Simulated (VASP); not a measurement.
# RbLuO2 (R-3m) in VASP: electric field gradients with PBEsol

Aim: the electric field gradients of RbLuO2 with PBEsol.

All numbers are computed with VASP 6.6.1; they aren't measurements. Logs are shortened: lines on timing, memory, paths and dates and some standing lists are left out, and cuts for length are marked.

## 1. The cell of the first run

Symmetry: R-3m, No. 166, trigonal system. Conventional cell: a = 3.468 Å, b = 3.468 Å, c = 19.150 Å, α = 90.00°, β = 90.00°, γ = 120.00°. Within 3.8 Å of Rb (site symmetry -3m) lie 6 O at 2.91 Å and 6 Rb at 3.47 Å and 6 Lu at 3.77 Å. Lu (site symmetry -3m) has 6 O at 2.27 Å within 3.0 Å. O (site symmetry 3m) has 3 Lu at 2.27 Å and 3 Rb at 2.91 Å and 3 O at 2.94 Å within 3.0 Å.

## 2. Electric field gradients, PBEsol (equal xx and yy strain of +2 %)

Input file INCAR:

```
SYSTEM = RbLuO2
ALGO = Normal
EDIFF = 1E-8
ENCUT = 520
GGA = PS
ISIF = 2
ISMEAR = -1
LASPH = .TRUE.
LCHARG = .FALSE.
LEFG = .TRUE.
LREAL = .FALSE.
LWAVE = .FALSE.
NBANDS = 31
NELM = 80
PREC = Accurate
SIGMA = 0.03
```

Input file KPOINTS:

```
k-points
0
G
  10 10 10
  0 0 0
```

Input file POSCAR:

```
RbLuO2
1.0
    1.7340008010      1.0011258292      6.3833300000
   -1.7340008010      1.0011258292      6.3833300000
    0.0000000000     -2.0022516584      6.3833300000
Rb Lu O
1 1 2
Direct
    0.0000000000      0.0000000000      0.0000000000
    0.5000000000      0.5000000000      0.5000000000
    0.2230000000      0.2230000000      0.2230000000
    0.7770000000      0.7770000000      0.7770000000
```

Potentials or basis: VASP PAW PBE potentials, release 64 (Rb_sv, Lu, O).

Command:

```console
$ cat potpaw_PBE.64/Rb_sv/POTCAR potpaw_PBE.64/Lu/POTCAR potpaw_PBE.64/O/POTCAR > POTCAR
$ mpirun -np 1 vasp_std > vasp.out
```

OUTCAR:

```text
SYSTEM = RbLuO2
   EDIFF = 1E-8
   ENCUT = 520
   GGA = PS
   ISIF = 2
   ISMEAR = -1
   LASPH = .TRUE.
   LREAL = .FALSE.
   NELM = 80
   PREC = Accurate

 ion  position               nearest neighbor table
   1  0.000  0.000  0.000-   4 2.91   3 2.91   4 2.91   4 2.91   3 2.91   3 2.91   2 3.77   2 3.77
                             2 3.77   2 3.77   2 3.77   2 3.77
   2  0.500  0.500  0.500-   3 2.27   4 2.27   3 2.27   3 2.27   4 2.27   4 2.27   1 3.77   1 3.77
                             1 3.77   1 3.77   1 3.77   1 3.77
   3  0.223  0.223  0.223-   2 2.27   2 2.27   2 2.27   1 2.91   1 2.91   1 2.91
   4  0.777  0.777  0.777-   2 2.27   2 2.27   2 2.27   1 2.91   1 2.91   1 2.91

  LATTYP: Found a trigonal (rhomboedric) cell.
 ALAT       =     6.6899860682
 COS(alpha) =     0.8656374751

  Lattice vectors:

 A1 = (   1.7340008010,   1.0011258292,   6.3833300000)
 A2 = (  -1.7340008010,   1.0011258292,   6.3833300000)
 A3 = (   0.0000000000,  -2.0022516584,   6.3833300000)

Analysis of symmetry for initial positions (statically):
=====================================================================
 Subroutine PRICEL returns:
 Original cell was already a primitive cell.

 Routine SETGRP: Setting up the symmetry group for a
 trigonal (rhombohedral) supercell.

 Subroutine GETGRP returns: Found 12 space group operations
 (whereof 12 operations were pure point group operations)
 out of a pool of 12 trial point group operations.

The static configuration has the point symmetry D_3d.

Analysis of symmetry for dynamics (positions and initial velocities):
=====================================================================
 Subroutine PRICEL returns:
 Original cell was already a primitive cell.

 Routine SETGRP: Setting up the symmetry group for a
 trigonal (rhombohedral) supercell.

 Subroutine GETGRP returns: Found 12 space group operations
 (whereof 12 operations were pure point group operations)
 out of a pool of 12 trial point group operations.

The dynamic configuration has the point symmetry D_3d.

 Subroutine INISYM returns: Found 12 space group operations
 (whereof 12 operations are pure point group operations),
 and found     1 'primitive' translations

----------------------------------------------------------------------------------------

                                     Primitive cell

  volume of cell :      66.4870

  direct lattice vectors                    reciprocal lattice vectors
     1.734000801  1.001125829  6.383330000     0.288350501  0.166479239  0.052219348
    -1.734000801  1.001125829  6.383330000    -0.288350501  0.166479239  0.052219348
     0.000000000 -2.002251658  6.383330000     0.000000000 -0.332958479  0.052219348

  length of vectors
     6.689986068  6.689986068  6.689986068     0.337028499  0.337028499  0.337028499

  position of ions in fractional coordinates (direct lattice)
     0.000000000  0.000000000  0.000000000
     0.500000000  0.500000000  0.500000000
     0.223000000  0.223000000  0.223000000
     0.777000000  0.777000000  0.777000000

  ion indices of the primitive-cell ions
   primitive index   ion index
                 1           1
                 2           2
                 3           3
                 4           4

----------------------------------------------------------------------------------------

 KPOINTS: k-points

Automatic generation of k-mesh.
 Grid dimensions read from file:
 generate k-points for:   10   10   10

 Generating k-lattice:

  Cartesian coordinates                     Fractional coordinates (reciprocal lattice)
     0.028835050  0.016647924  0.005221935     0.100000000  0.000000000 -0.000000000
    -0.028835050  0.016647924  0.005221935     0.000000000  0.100000000 -0.000000000
     0.000000000 -0.033295848  0.005221935    -0.000000000 -0.000000000  0.100000000

  Length of vectors
     0.033702850  0.033702850  0.033702850

  Shift w.r.t. Gamma in fractional coordinates (k-lattice)
     0.000000000  0.000000000  0.000000000

 Subroutine IBZKPT returns following result:
 ===========================================

 Found    116 irreducible k-points:

 Following reciprocal coordinates:
            Coordinates               Weight
  0.000000  0.000000  0.000000      1.000000
  0.100000 -0.000000  0.000000      6.000000
  0.200000 -0.000000  0.000000      6.000000
  0.300000  0.000000  0.000000      6.000000
  0.400000  0.000000  0.000000      6.000000
  0.500000 -0.000000  0.000000      3.000000
[... 16 lines left out ...]
  0.300000  0.300000  0.000000      6.000000
  0.400000  0.300000  0.000000     12.000000
 [... further k-points ...]
   k-points           NKPTS =    116   k-points in BZ     NKDIM =    116   number of bands    NBANDS=     31
   number of dos      NEDOS =    301   number of ions     NIONS =      4
   total plane-waves  NPLWV = 125000
   dimension x,y,z NGX =    50 NGY =   50 NGZ =   50
   dimension x,y,z NGXF=   100 NGYF=  100 NGZF=  100
   ions per type =               1   1   2
   NGX,Y,Z   is equivalent  to a cutoff of  12.42, 12.42, 12.42 a.u.
   NGXF,Y,Z  is equivalent  to a cutoff of  24.85, 24.85, 24.85 a.u.
 SYSTEM =  RbLuO2
   PREC   = accura    normal or accurate (medium, high low for compatibility)
   ISTART =      0    job   : 0-new  1-cont  2-samecut
   ICHARG =      2    charge: 1-file 2-atom 10-const
   ISPIN  =      1    spin polarized calculation?
   LNONCOLLINEAR =      F non collinear calculations
   LSORBIT =      F    spin-orbit coupling
   LASPH  =      T    aspherical Exc in radial PAW
   ENCUT  =  520.0 eV  38.22 Ry    6.18 a.u.  12.44 12.44 12.44*2*pi/ulx,y,z
   NELM   =     80;   NELMIN=  2; NELMDL= -5     # of ELM steps
   EDIFF  = 0.1E-07   stopping-criterion for ELM
   LREAL  =      F    real-space projection
   EDIFFG = 0.1E-06   stopping-criterion for IOM
   NSW    =      0    number of steps for IOM
   IBRION =     -1    ionic relax: 0-MD 1-quasi-New 2-CG
   NFREE  =      0    steps in history (QN), initial steepest desc. (CG)
   ISIF   =      2    stress and relaxation
   ISYM   =      2    0-nonsym 1-usesym 2-fastsym
   POTIM  = 0.5000    time-step for ionic-motion
   TEBEG  =    0.0;   TEEND  =   0.0 temperature during run
   PSTRESS=    0.0 pullay stress
   NELECT =      46.0000    total number of electrons
   NUPDOWN=      -1.0000    fix difference up-down
   EMIN   =  10.00;   EMAX   =-10.00  energy-range for DOS
   EFERMI =   0.00;   METHOD = LEGACY
   ISMEAR =    -1;   SIGMA  =   0.03  broadening in eV -4-tet -1-fermi 0-gaus
   EFERMI_NEDOS =   21; number of points for ismear=-14 and -15
   IALGO  =     38    algorithm
   IMIX   =      4    mixing-type and parameters
     AMIX     =   0.40;   BMIX     =  1.00
     AMIX_MAG =   1.60;   BMIX_MAG =  1.00
  volume/ion in A,a.u.               =      16.62       112.17
  Fermi-wavevector in a.u.,A,eV,Ry     =   1.447933  2.736197 28.524768  2.096511
  Thomas-Fermi vector in A             =   2.565832
   LORBIT       =      0    0 simple, 1 ext, 2 COOP (PROOUT), +10 PAW based schemes
   GGA     = PS    functional components
   LHFCALC =     F    Hartree Fock is set to
   AEXX    =    0.0000 exact exchange contribution
   IVDW    =     0    specifies the selected vdW correction
   LEPSILON=     F    determine dielectric tensor
   LRPA    =     F    only Hartree local field effects (RPA)
 non-spin polarized calculation
  energy-cutoff  :      520.00
  volume of cell :       66.49
 maximum number of plane-waves:      1818
 NGX is ok and might be reduce to    50
   NGX = 25   NGY = 25   NGZ = 25

 number of electron      46.0000011 magnetization

 Free energy of the ion-electron system (eV)
  ---------------------------------------------------
  ext. energy  EPLUGINS =         0.00000000
  ---------------------------------------------------
  free energy    TOTEN  =       -27.29920492 eV

  energy without entropy =      -27.29920492  energy(sigma->0) =      -27.29920492

 E-fermi :   1.8913     XC(G=0): -10.6397

 val. band max:        1.1938520574   @ k =   0.0000   0.0000   0.0000
 cond. band min:       4.3409280269   @ k =   0.0000   0.0000   0.0000
 fundamental gap:      3.1470759695
 Fermi energy:         1.8912563746

 k-point     1 :       0.0000    0.0000    0.0000
  band No.  band energies     occupation
      1     -52.0950      2.00000
      2     -24.8161      2.00000
      3     -23.1647      2.00000
      4     -22.6093      2.00000
      5     -22.6093      2.00000
      6     -14.9559      2.00000
[... 23 lines left out ...]
     30       9.4537      0.00000
     31       9.4537      0.00000

 k-point     2 :       0.1000   -0.0000    0.0000
  band No.  band energies     occupation
      1     -52.0929      2.00000
      2     -24.7915      2.00000
      3     -23.1484      2.00000
      4     -22.6778      2.00000
      5     -22.6203      2.00000
      6     -14.8575      2.00000
[... 23 lines left out ...]
     30       9.7265      0.00000
     31      10.0128      0.00000

 k-point     3 :       0.2000   -0.0000    0.0000
  band No.  band energies     occupation
      1     -52.0872      2.00000
      2     -24.7262      2.00000
      3     -23.1066      2.00000
      4     -22.8484      2.00000
      5     -22.6488      2.00000
      6     -14.6185      2.00000
[... 23 lines left out ...]
     30       9.7863      0.00000
     31      10.5351      0.00000

 k-point     4 :       0.3000    0.0000    0.0000
  band No.  band energies     occupation
      1     -52.0801      2.00000
      2     -24.6433      2.00000
      3     -23.0858      2.00000
      4     -23.0145      2.00000
      5     -22.6838      2.00000
      6     -14.4705      2.00000
[... 635 lines left out ...]
     30       9.2210      0.00000
     31      11.6973      0.00000

 k-point    23 :       0.3000    0.3000    0.0000
  band No.  band energies     occupation
      1     -52.0801      2.00000
      2     -24.6431      2.00000
      3     -23.0832      2.00000
      4     -23.0175      2.00000
      5     -22.6839      2.00000
      6     -14.4917      2.00000
[... 23 lines left out ...]
     30       9.8764      0.00000
     31      11.2999      0.00000

 k-point    24 :       0.4000    0.3000    0.0000
  band No.  band energies     occupation
      1     -52.0762      2.00000
      2     -24.5950      2.00000
      3     -23.1386      2.00000
      4     -23.0120      2.00000
      5     -22.7340      2.00000
      6     -14.4363      2.00000
[... 23 lines left out ...]
     30      10.0160      0.00000
     31      11.4829      0.00000

 [... further k-points ...]
[... 5 lines left out ...]
  --------------------------------------------------------------------------------------
  -------------------------------------------------------------------------------------
  Total       -1.7935902     -1.7935902      0.2010134      0.0000000      0.0000000      0.0000000
  in kB      -43.2212477    -43.2212477      4.8439442      0.0000000      0.0000000      0.0000000
  external PRESSURE =     -27.1995171 kB  Pullay stress =       0.0000000 kB

 VOLUME and BASIS-vectors are now :
 -----------------------------------------------------------------------------
  energy-cutoff  :      520.00
  volume of cell :       66.49
      direct lattice vectors                 reciprocal lattice vectors
     1.734000801  1.001125829  6.383330000     0.288350501  0.166479239  0.052219348
    -1.734000801  1.001125829  6.383330000    -0.288350501  0.166479239  0.052219348
     0.000000000 -2.002251658  6.383330000     0.000000000 -0.332958479  0.052219348

 POSITION                                       TOTAL-FORCE (eV/Angst)
 -----------------------------------------------------------------------------------
      0.00000      0.00000      0.00000         0.000000      0.000000     -0.000000
      0.00000      0.00000      9.57499         0.000000     -0.000000     -0.000000
      0.00000      0.00000      4.27045         0.000000     -0.000000      0.308396
      0.00000      0.00000     14.87954         0.000000      0.000000     -0.308396
 -----------------------------------------------------------------------------------
    total drift:                                0.000000      0.000000      0.000000

  FREE ENERGIE OF THE ION-ELECTRON SYSTEM (eV)
  ---------------------------------------------------
  free  energy   TOTEN  =       -27.2992049211 eV

  energy  without entropy=      -27.2992049211  energy(sigma->0) =      -27.29920492

 Electric field gradients (V/A^2)
---------------------------------------------------------------------
 ion       V_xx      V_yy      V_zz      V_xy      V_xz      V_yz
---------------------------------------------------------------------
   1      51.068    51.068  -102.136     0.000    -0.000    -0.000
   2    -113.596  -113.596   227.192    -0.000     0.000    -0.000
   3       1.781     1.781    -3.562    -0.000    -0.000    -0.000
   4       1.781     1.781    -3.562     0.000     0.000    -0.000
---------------------------------------------------------------------

 Electric field gradients after diagonalization (V/A^2)
 (convention: |V_zz| > |V_xx| > |V_yy|)
----------------------------------------------------------------------
 ion       V_xx      V_yy      V_zz     asymmetry (V_yy - V_xx)/ V_zz
----------------------------------------------------------------------
   1      51.068    51.068  -102.136       0.000
   2    -113.596  -113.596   227.192       0.000
   3       1.781     1.781    -3.562       0.000
   4       1.781     1.781    -3.562       0.000
----------------------------------------------------------------------

           NMR quadrupolar parameters

 Cq : quadrupolar parameter    Cq=e*Q*V_zz/h
 eta: asymmetry parameters     (V_yy - V_xx)/ V_zz
 Q  : nuclear electric quadrupole moment in mb (millibarn)
----------------------------------------------------------------------
 ion       Cq(MHz)       eta       Q (mb)
----------------------------------------------------------------------
   1      -0.247       0.000       1.000
   2       0.549       0.000       1.000
   3      -0.009       0.000       1.000
   4      -0.009       0.000       1.000
----------------------------------------------------------------------
```

It took 19 min on 1 thread of Intel Xeon Platinum 8375C at 2.90GHz (Ice Lake), shared host; peak memory 0.52 GiB.

What came out:

```
Free energy                             : -27.2992 eV
Pressure                                : -2.7 GPa
Largest force                           : 0.308 eV/Å
Band gap on the k mesh                  : 3.15 eV
Largest electric field gradient by atom : Rb -102.1; Lu +227.2; O -3.6 V/Å²
```

Forces on the atoms (eV/Å):
```
Rb   0.000  0.000  0.000
Lu   0.000  0.000  0.000
O    0.000  0.000  0.308
O    0.000  0.000 -0.308
```

Electric field gradients, principal values (V/Å²):
```tsv
atom	least	middle	greatest (by size)
1 Rb	51.068	51.068	-102.136
2 Lu	-113.596	-113.596	227.192
3 O	1.781	1.781	-3.562
4 O	1.781	1.781	-3.562
```

Caveat: the cell differs from its parent crystal (equal xx and yy strain of +2 %); without QUAD_EFG the Cq values of the log hold for a quadrupole moment of 1 mb, not for the nuclei; the PAW data sets were made with another functional, which shifts forces and pressure a little; spin-orbit coupling is left out, which moves the levels of the heavy elements.
